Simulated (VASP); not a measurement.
Set up this calculation in VASP 6.6.1, as the native input.

* Task: single point
* Functional: PBE
* Potentials or basis: VASP PAW PBE potentials, release 64 (B, As)
* Cutoff: 520 eV
* k mesh: 8 × 8 × 8
* Occupations: fermi-dirac, width 0.05 eV
* Spin: no spin polarisation
* Dipole correction: no
* Further INCAR settings: ALGO = Normal; EDIFF = 1e-06; NBANDS = 11

The structure of BAs lies in POSCAR:

```
BAs
1.0
   -0.1194250000      2.3287875000      2.3287875000
    2.3287875000     -0.1194250000      2.3287875000
    2.3287875000      2.3287875000     -0.1194250000
B As
1 1
Direct
    0.0000000000      0.0000000000      0.0000000000
    0.2500000000      0.2500000000      0.2500000000
```

The input as run:

INCAR

```
SYSTEM = BAs
ALGO = Normal
EDIFF = 1E-6
ENCUT = 520
GGA = PE
ISIF = 2
ISMEAR = -1
LASPH = .TRUE.
LCHARG = .FALSE.
LREAL = .FALSE.
LWAVE = .FALSE.
NBANDS = 11
NELM = 60
PREC = Accurate
SIGMA = 0.05
```

KPOINTS

```
k-points
0
G
  8 8 8
  0 0 0
```

Potentials or basis: VASP PAW PBE potentials, release 64 (B, As).

Launch:

```sh
$ cat potpaw_PBE.64/B/POTCAR potpaw_PBE.64/As/POTCAR > POTCAR
$ mpirun -np 1 vasp_std > vasp.out
```

It gave:

```json
{
 "Pressure": "5.0 GPa",
 "Largest force": "0.941 eV/Å",
 "Band gap on the k mesh": "0.98 eV, indirect (least direct gap 2.79 eV)"
}
```

It took 11 s on 1 thread of Intel(R) Xeon(R) 6975P-C (Granite Rapids), on a shared host, peak memory 0.16 GiB.
